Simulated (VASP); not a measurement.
# TaRe (Cmmm) in VASP: notebook

Runs on TaRe. Level: PBEsol. Tasks: single point.

All numbers are computed with VASP 6.6.1; they aren't measurements. Logs are shortened: lines on timing, memory, paths and dates and some standing lists are left out, and cuts for length are marked.

## (1) The cell of the first run

Symmetry: Cmmm, No. 65, orthorhombic system. The conventional cell has a = 3.370 Å, b = 4.834 Å, c = 3.988 Å, α = 90.00°, β = 90.00°, γ = 90.00°. Ta (site symmetry mmm) has 8 Re at 2.61 to 3.13 Å and 6 Ta at 2.95 to 3.37 Å within 3.4 Å. Within 3.4 Å of Re (site symmetry mmm) lie 8 Ta at 2.61 to 3.13 Å and 6 Re at 2.95 to 3.37 Å.

## (2) Single point, PBEsol

The input, INCAR:

```
PREC = Accurate
ENCUT = 520
EDIFF = 1E-7
ISMEAR = 0
SIGMA = 0.15
LREAL = F
LASPH = T
NELM = 100
ALGO = Fast
ISIF = 2
LWAVE = F
LCHARG = F
GGA = PS
NBANDS = 16
```

The input, KPOINTS:

```
Automatic mesh
0
Gamma
  20 20 12
```

The input, POSCAR:

```
TaRe
1.0
    1.6851961539     -2.4167556322      0.0000000000
    1.6851961539      2.4167556322      0.0000000000
    0.0000000000      0.0000000000      3.9877610486
Ta Re
1 1
Direct
    0.5000000000      0.5000000000      0.5000000000
    0.0000000000      0.0000000000      0.0000000000
```

Potentials or basis: VASP PAW PBE potentials, release 64 (Ta_pv, Re).

Run with:

```console
> cat potpaw_PBE.64/Ta_pv/POTCAR potpaw_PBE.64/Re/POTCAR > POTCAR
> mpirun -np 1 vasp_std > vasp.out
```

OUTCAR:

```text
PREC = Accurate
   ENCUT = 520
   EDIFF = 1E-7
   ISMEAR = 0
   LREAL = F
   LASPH = T
   NELM = 100
   ISIF = 2
   GGA = PS

 ion  position               nearest neighbor table
   1  0.500  0.500  0.500-   2 2.61   2 2.61   2 2.61   2 2.61   2 3.13   2 3.13   2 3.13   2 3.13

   2  0.000  0.000  0.000-   1 2.61   1 2.61   1 2.61   1 2.61   1 3.13   1 3.13   1 3.13   1 3.13

  LATTYP: Found a base centered orthorhombic cell.
 ALAT       =     3.3703923078
 B/A-ratio  =     1.4341093923
 C/A-ratio  =     1.1831741484

  Lattice vectors:

 A1 = (   1.6851961539,  -2.4167556322,   0.0000000000)
 A2 = (   1.6851961539,   2.4167556322,   0.0000000000)
 A3 = (   0.0000000000,   0.0000000000,   3.9877610486)

Analysis of symmetry for initial positions (statically):
=====================================================================
 Subroutine PRICEL returns:
 Original cell was already a primitive cell.

 Routine SETGRP: Setting up the symmetry group for a
 base centered orthorhombic supercell.

 Subroutine GETGRP returns: Found  8 space group operations
 (whereof  8 operations were pure point group operations)
 out of a pool of  8 trial point group operations.

The static configuration has the point symmetry D_2h.

Analysis of symmetry for dynamics (positions and initial velocities):
=====================================================================
 Subroutine PRICEL returns:
 Original cell was already a primitive cell.

 Routine SETGRP: Setting up the symmetry group for a
 base centered orthorhombic supercell.

 Subroutine GETGRP returns: Found  8 space group operations
 (whereof  8 operations were pure point group operations)
 out of a pool of  8 trial point group operations.

The dynamic configuration has the point symmetry D_2h.

 Subroutine INISYM returns: Found  8 space group operations
 (whereof  8 operations are pure point group operations),
 and found     1 'primitive' translations

----------------------------------------------------------------------------------------

                                     Primitive cell

  volume of cell :      32.4820

  direct lattice vectors                    reciprocal lattice vectors
     1.685196154 -2.416755632  0.000000000     0.296701366 -0.206888935  0.000000000
     1.685196154  2.416755632  0.000000000     0.296701366  0.206888935  0.000000000
     0.000000000  0.000000000  3.987761049     0.000000000  0.000000000  0.250767282

  length of vectors
     2.946284756  2.946284756  3.987761049     0.361710840  0.361710840  0.250767282

  position of ions in fractional coordinates (direct lattice)
     0.500000000  0.500000000  0.500000000
     0.000000000  0.000000000  0.000000000

  ion indices of the primitive-cell ions
   primitive index   ion index
                 1           1
                 2           2

----------------------------------------------------------------------------------------

 KPOINTS: Automatic mesh

Automatic generation of k-mesh.
 Grid dimensions read from file:
 generate k-points for:   20   20   12

 Generating k-lattice:

  Cartesian coordinates                     Fractional coordinates (reciprocal lattice)
     0.014835068 -0.010344447  0.000000000     0.050000000  0.000000000  0.000000000
     0.014835068  0.010344447  0.000000000     0.000000000  0.050000000  0.000000000
     0.000000000  0.000000000  0.020897274     0.000000000  0.000000000  0.083333333

  Length of vectors
     0.018085542  0.018085542  0.020897274

  Shift w.r.t. Gamma in fractional coordinates (k-lattice)
     0.000000000  0.000000000  0.000000000

 Subroutine IBZKPT returns following result:
 ===========================================

 Found    777 irreducible k-points:

 Following reciprocal coordinates:
            Coordinates               Weight
  0.000000  0.000000  0.000000      1.000000
  0.050000  0.000000  0.000000      4.000000
  0.100000  0.000000  0.000000      4.000000
  0.150000 -0.000000  0.000000      4.000000
  0.200000  0.000000  0.000000      4.000000
  0.250000 -0.000000  0.000000      4.000000
[... 16 lines left out ...]
 -0.400000  0.050000  0.000000      4.000000
 -0.350000  0.050000  0.000000      4.000000
 [... further k-points ...]
   k-points           NKPTS =    777   k-points in BZ     NKDIM =    777   number of bands    NBANDS=     16
   number of dos      NEDOS =    301   number of ions     NIONS =      2
   total plane-waves  NPLWV =  17280
   dimension x,y,z NGX =    24 NGY =   24 NGZ =   30
   dimension x,y,z NGXF=    48 NGYF=   48 NGZF=   60
   ions per type =               1   1
   NGX,Y,Z   is equivalent  to a cutoff of  13.54, 13.54, 12.51 a.u.
   NGXF,Y,Z  is equivalent  to a cutoff of  27.08, 27.08, 25.01 a.u.
 SYSTEM =  unknown system
   PREC   = accura    normal or accurate (medium, high low for compatibility)
   ISTART =      0    job   : 0-new  1-cont  2-samecut
   ICHARG =      2    charge: 1-file 2-atom 10-const
   ISPIN  =      1    spin polarized calculation?
   LNONCOLLINEAR =      F non collinear calculations
   LSORBIT =      F    spin-orbit coupling
   LASPH  =      T    aspherical Exc in radial PAW
   ENCUT  =  520.0 eV  38.22 Ry    6.18 a.u.   5.48  5.48  7.41*2*pi/ulx,y,z
   NELM   =    100;   NELMIN=  2; NELMDL= -5     # of ELM steps
   EDIFF  = 0.1E-06   stopping-criterion for ELM
   LREAL  =      F    real-space projection
   EDIFFG = 0.1E-05   stopping-criterion for IOM
   NSW    =      0    number of steps for IOM
   IBRION =     -1    ionic relax: 0-MD 1-quasi-New 2-CG
   NFREE  =      0    steps in history (QN), initial steepest desc. (CG)
   ISIF   =      2    stress and relaxation
   ISYM   =      2    0-nonsym 1-usesym 2-fastsym
   POTIM  = 0.5000    time-step for ionic-motion
   TEBEG  =    0.0;   TEEND  =   0.0 temperature during run
   PSTRESS=    0.0 pullay stress
   NELECT =      18.0000    total number of electrons
   NUPDOWN=      -1.0000    fix difference up-down
   EMIN   =  10.00;   EMAX   =-10.00  energy-range for DOS
   EFERMI =   0.00;   METHOD = LEGACY
   ISMEAR =     0;   SIGMA  =   0.15  broadening in eV -4-tet -1-fermi 0-gaus
   EFERMI_NEDOS =   21; number of points for ismear=-14 and -15
   IALGO  =     68    algorithm
   IMIX   =      4    mixing-type and parameters
     AMIX     =   0.40;   BMIX     =  1.00
     AMIX_MAG =   1.60;   BMIX_MAG =  1.00
  volume/ion in A,a.u.               =      16.24       109.60
  Fermi-wavevector in a.u.,A,eV,Ry     =   1.344678  2.541073 24.601487  1.808158
  Thomas-Fermi vector in A             =   2.472652
   LORBIT       =      0    0 simple, 1 ext, 2 COOP (PROOUT), +10 PAW based schemes
   GGA     = PS    functional components
   LHFCALC =     F    Hartree Fock is set to
   AEXX    =    0.0000 exact exchange contribution
   IVDW    =     0    specifies the selected vdW correction
   LEPSILON=     F    determine dielectric tensor
   LRPA    =     F    only Hartree local field effects (RPA)
 non-spin polarized calculation
 RMM-DIIS sequential band-by-band and
 Gauss-broadening in eV      SIGMA  =   0.15
  energy-cutoff  :      520.00
  volume of cell :       32.48
 maximum number of plane-waves:       893
 NGX is ok and might be reduce to    24
   NGX = 11   NGY = 11   NGZ = 15

 number of electron      18.0000000 magnetization

 Free energy of the ion-electron system (eV)
  ---------------------------------------------------
  ext. energy  EPLUGINS =         0.00000000
  ---------------------------------------------------
  free energy    TOTEN  =       -25.93002718 eV

  energy without entropy =      -25.91680169  energy(sigma->0) =      -25.92341444

 E-fermi :   7.0071     XC(G=0): -13.2562

 val. band max:        7.0020314571   @ k =  -0.1500   0.0500   0.5000
 cond. band min:       7.0094720797   @ k =   0.1500   0.0500   0.0000
 fundamental gap:      0.0074406227
 Fermi energy:         7.0071254818

 k-point     1 :       0.0000    0.0000    0.0000
  band No.  band energies     occupation
      1     -27.3320      2.00000
      2     -27.0111      2.00000
      3     -26.8752      2.00000
      4      -2.3783      2.00000
      5       0.9579      2.00000
      6       3.1081      2.00000
[... 8 lines left out ...]
     15      14.9856      0.00000
     16      17.1918      0.00000

 k-point     2 :       0.0500    0.0000    0.0000
  band No.  band energies     occupation
      1     -27.3315      2.00000
      2     -27.0208      2.00000
      3     -26.8844      2.00000
      4      -2.2992      2.00000
      5       1.0244      2.00000
      6       3.1273      2.00000
[... 8 lines left out ...]
     15      15.0943      0.00000
     16      17.3458      0.00000

 k-point     3 :       0.1000    0.0000    0.0000
  band No.  band energies     occupation
      1     -27.3301      2.00000
      2     -27.0544      2.00000
      3     -26.9058      2.00000
      4      -2.0652      2.00000
      5       1.2196      2.00000
      6       3.1777      2.00000
[... 8 lines left out ...]
     15      15.4370      0.00000
     16      17.7226      0.00000

 k-point     4 :       0.1500   -0.0000    0.0000
  band No.  band energies     occupation
      1     -27.3279      2.00000
      2     -27.1181      2.00000
      3     -26.9266      2.00000
      4      -1.6870      2.00000
      5       1.5308      2.00000
      6       3.2394      2.00000
[... 8 lines left out ...]
     15      16.0281      0.00000
     16      17.7958      0.00000
[... 324 lines left out ...]
 k-point    22 :      -0.4500    0.0500    0.0000
  band No.  band energies     occupation
      1     -27.6163      2.00000
      2     -27.3084      2.00000
      3     -26.9915      2.00000
      4       1.8696      2.00000
      5       2.8533      2.00000
      6       4.0998      2.00000
[... 8 lines left out ...]
     15      14.2494      0.00000
     16      18.5994      0.00000

 k-point    23 :      -0.4000    0.0500    0.0000
  band No.  band energies     occupation
      1     -27.5655      2.00000
      2     -27.3083      2.00000
      3     -26.9848      2.00000
      4       1.2868      2.00000
      5       3.0241      2.00000
      6       3.7319      2.00000
[... 8 lines left out ...]
     15      14.3379      0.00000
     16      18.8118      0.00000

 k-point    24 :      -0.3500    0.0500    0.0000
  band No.  band energies     occupation
      1     -27.4890      2.00000
      2     -27.3093      2.00000
      3     -26.9771      2.00000
      4       0.6023      2.00000
      5       3.1027      2.00000
      6       3.3096      2.00000
[... 8 lines left out ...]
     15      14.8218      0.00000
     16      19.3722      0.00000

 [... further k-points ...]

------------------------ aborting loop because EDIFF is reached ----------------------------------------

  FORCE on cell =-STRESS in cart. coord.  units (eV):
  Direction    XX          YY          ZZ          XY          YZ          ZX
  --------------------------------------------------------------------------------------
  -------------------------------------------------------------------------------------
  Total       -0.8712713     -2.6843181      4.1205902     -0.0000000      0.0000000      0.0000000
  in kB      -42.9755711   -132.4043438    203.2486602     -0.0000000      0.0000000      0.0000000
  external PRESSURE =       9.2895817 kB  Pullay stress =       0.0000000 kB

 VOLUME and BASIS-vectors are now :
 -----------------------------------------------------------------------------
  energy-cutoff  :      520.00
  volume of cell :       32.48
      direct lattice vectors                 reciprocal lattice vectors
     1.685196154 -2.416755632  0.000000000     0.296701366 -0.206888935  0.000000000
     1.685196154  2.416755632  0.000000000     0.296701366  0.206888935  0.000000000
     0.000000000  0.000000000  3.987761049     0.000000000  0.000000000  0.250767282

 POSITION                                       TOTAL-FORCE (eV/Angst)
 -----------------------------------------------------------------------------------
      1.68520      0.00000      1.99388        -0.000000      0.000000      0.000000
      0.00000      0.00000      0.00000         0.000000      0.000000      0.000000
 -----------------------------------------------------------------------------------
    total drift:                                0.000000     -0.000000     -0.000000

  FREE ENERGIE OF THE ION-ELECTRON SYSTEM (eV)
  ---------------------------------------------------
  free  energy   TOTEN  =       -25.9300271840 eV

  energy  without entropy=      -25.9168016919  energy(sigma->0) =      -25.92341444
```

Wall time 11 min (1 thread of Intel Xeon 8259CL, shared host); peak memory 0.53 GiB.

Results:

| Item | Value |
| --- | --- |
| Free energy | -25.9300 eV |
| Pressure | 0.9 GPa |
| Band gap on the k mesh | zero (bands 9 and 10 overlap by 3.56 eV) |

Caveat: the PAW data sets were made with another functional, which shifts forces and pressure a little; spin-orbit coupling is left out, which moves the levels of the heavy elements.

## (3) Single point, PBEsol

The input, INCAR:

```
SYSTEM = TaRe
ALGO = Fast
EDIFF = 1E-7
ENCUT = 520
GGA = PS
ISIF = 2
ISMEAR = 0
LASPH = .TRUE.
LCHARG = .FALSE.
LREAL = .FALSE.
LWAVE = .FALSE.
NBANDS = 16
NELM = 80
PREC = Accurate
SIGMA = 0.15
```

The input, KPOINTS:

```
k-points
0
G
  20 20 12
  0 0 0
```

The input, POSCAR:

```
TaRe
1.0
    1.5022066695     -2.1543286939      0.0000000000
    1.5022066695      2.1543286939      0.0000000000
    0.0000000000      0.0000000000      5.0184623912
Ta Re
1 1
Direct
    0.5000000000      0.5000000000      0.5000000000
    0.0000000000      0.0000000000      0.0000000000
```

Potentials or basis: VASP PAW PBE potentials, release 64 (Ta_pv, Re).

Run with:

```console
> cat potpaw_PBE.64/Ta_pv/POTCAR potpaw_PBE.64/Re/POTCAR > POTCAR
> mpirun -np 1 vasp_std > vasp.out
```

Run time: 15 min. Hardware: 1 thread of Intel Xeon 8259CL, shared host; peak memory 0.53 GiB.

It converged, with:

* Free energy: -25.7705 eV
* Pressure: -1.5 GPa
* Band gap on the k mesh: zero (bands 9 and 10 overlap by 2.03 eV)

Stress tensor (GPa, compression positive):
```
 13.98   0.00   0.00
  0.00  11.85   0.00
  0.00   0.00 -30.36
```

Levels at points of the mesh, in eV from the Fermi level:
```csv
k point,band 6,band 7,band 8,band 9,band 10,band 11,band 12,band 13
"(0.00, 0.00, 0.00)",-3.68,-2.31,-1.27,-0.70,0.26,0.75,1.87,3.62
"(0.50, 0.00, 0.00)",-4.21,-3.17,-2.15,-1.47,1.12,2.51,4.04,5.96
"(0.50, 0.50, 0.00)",-5.39,-2.28,0.38,1.23,1.51,3.80,4.82,5.15
"(0.00, 0.00, 0.50)",-3.56,-3.16,-2.07,-1.47,0.61,1.08,1.86,3.51
"(0.50, 0.00, 0.50)",-4.24,-3.36,0.62,1.22,1.63,2.31,3.27,4.98
"(0.50, 0.50, 0.50)",-4.18,-3.14,-1.07,-0.63,1.09,1.27,4.83,6.14
```

Caveat: the PAW data sets were made with another functional, which shifts forces and pressure a little; spin-orbit coupling is left out, which moves the levels of the heavy elements.

(Part 1 of 2 ends here.)
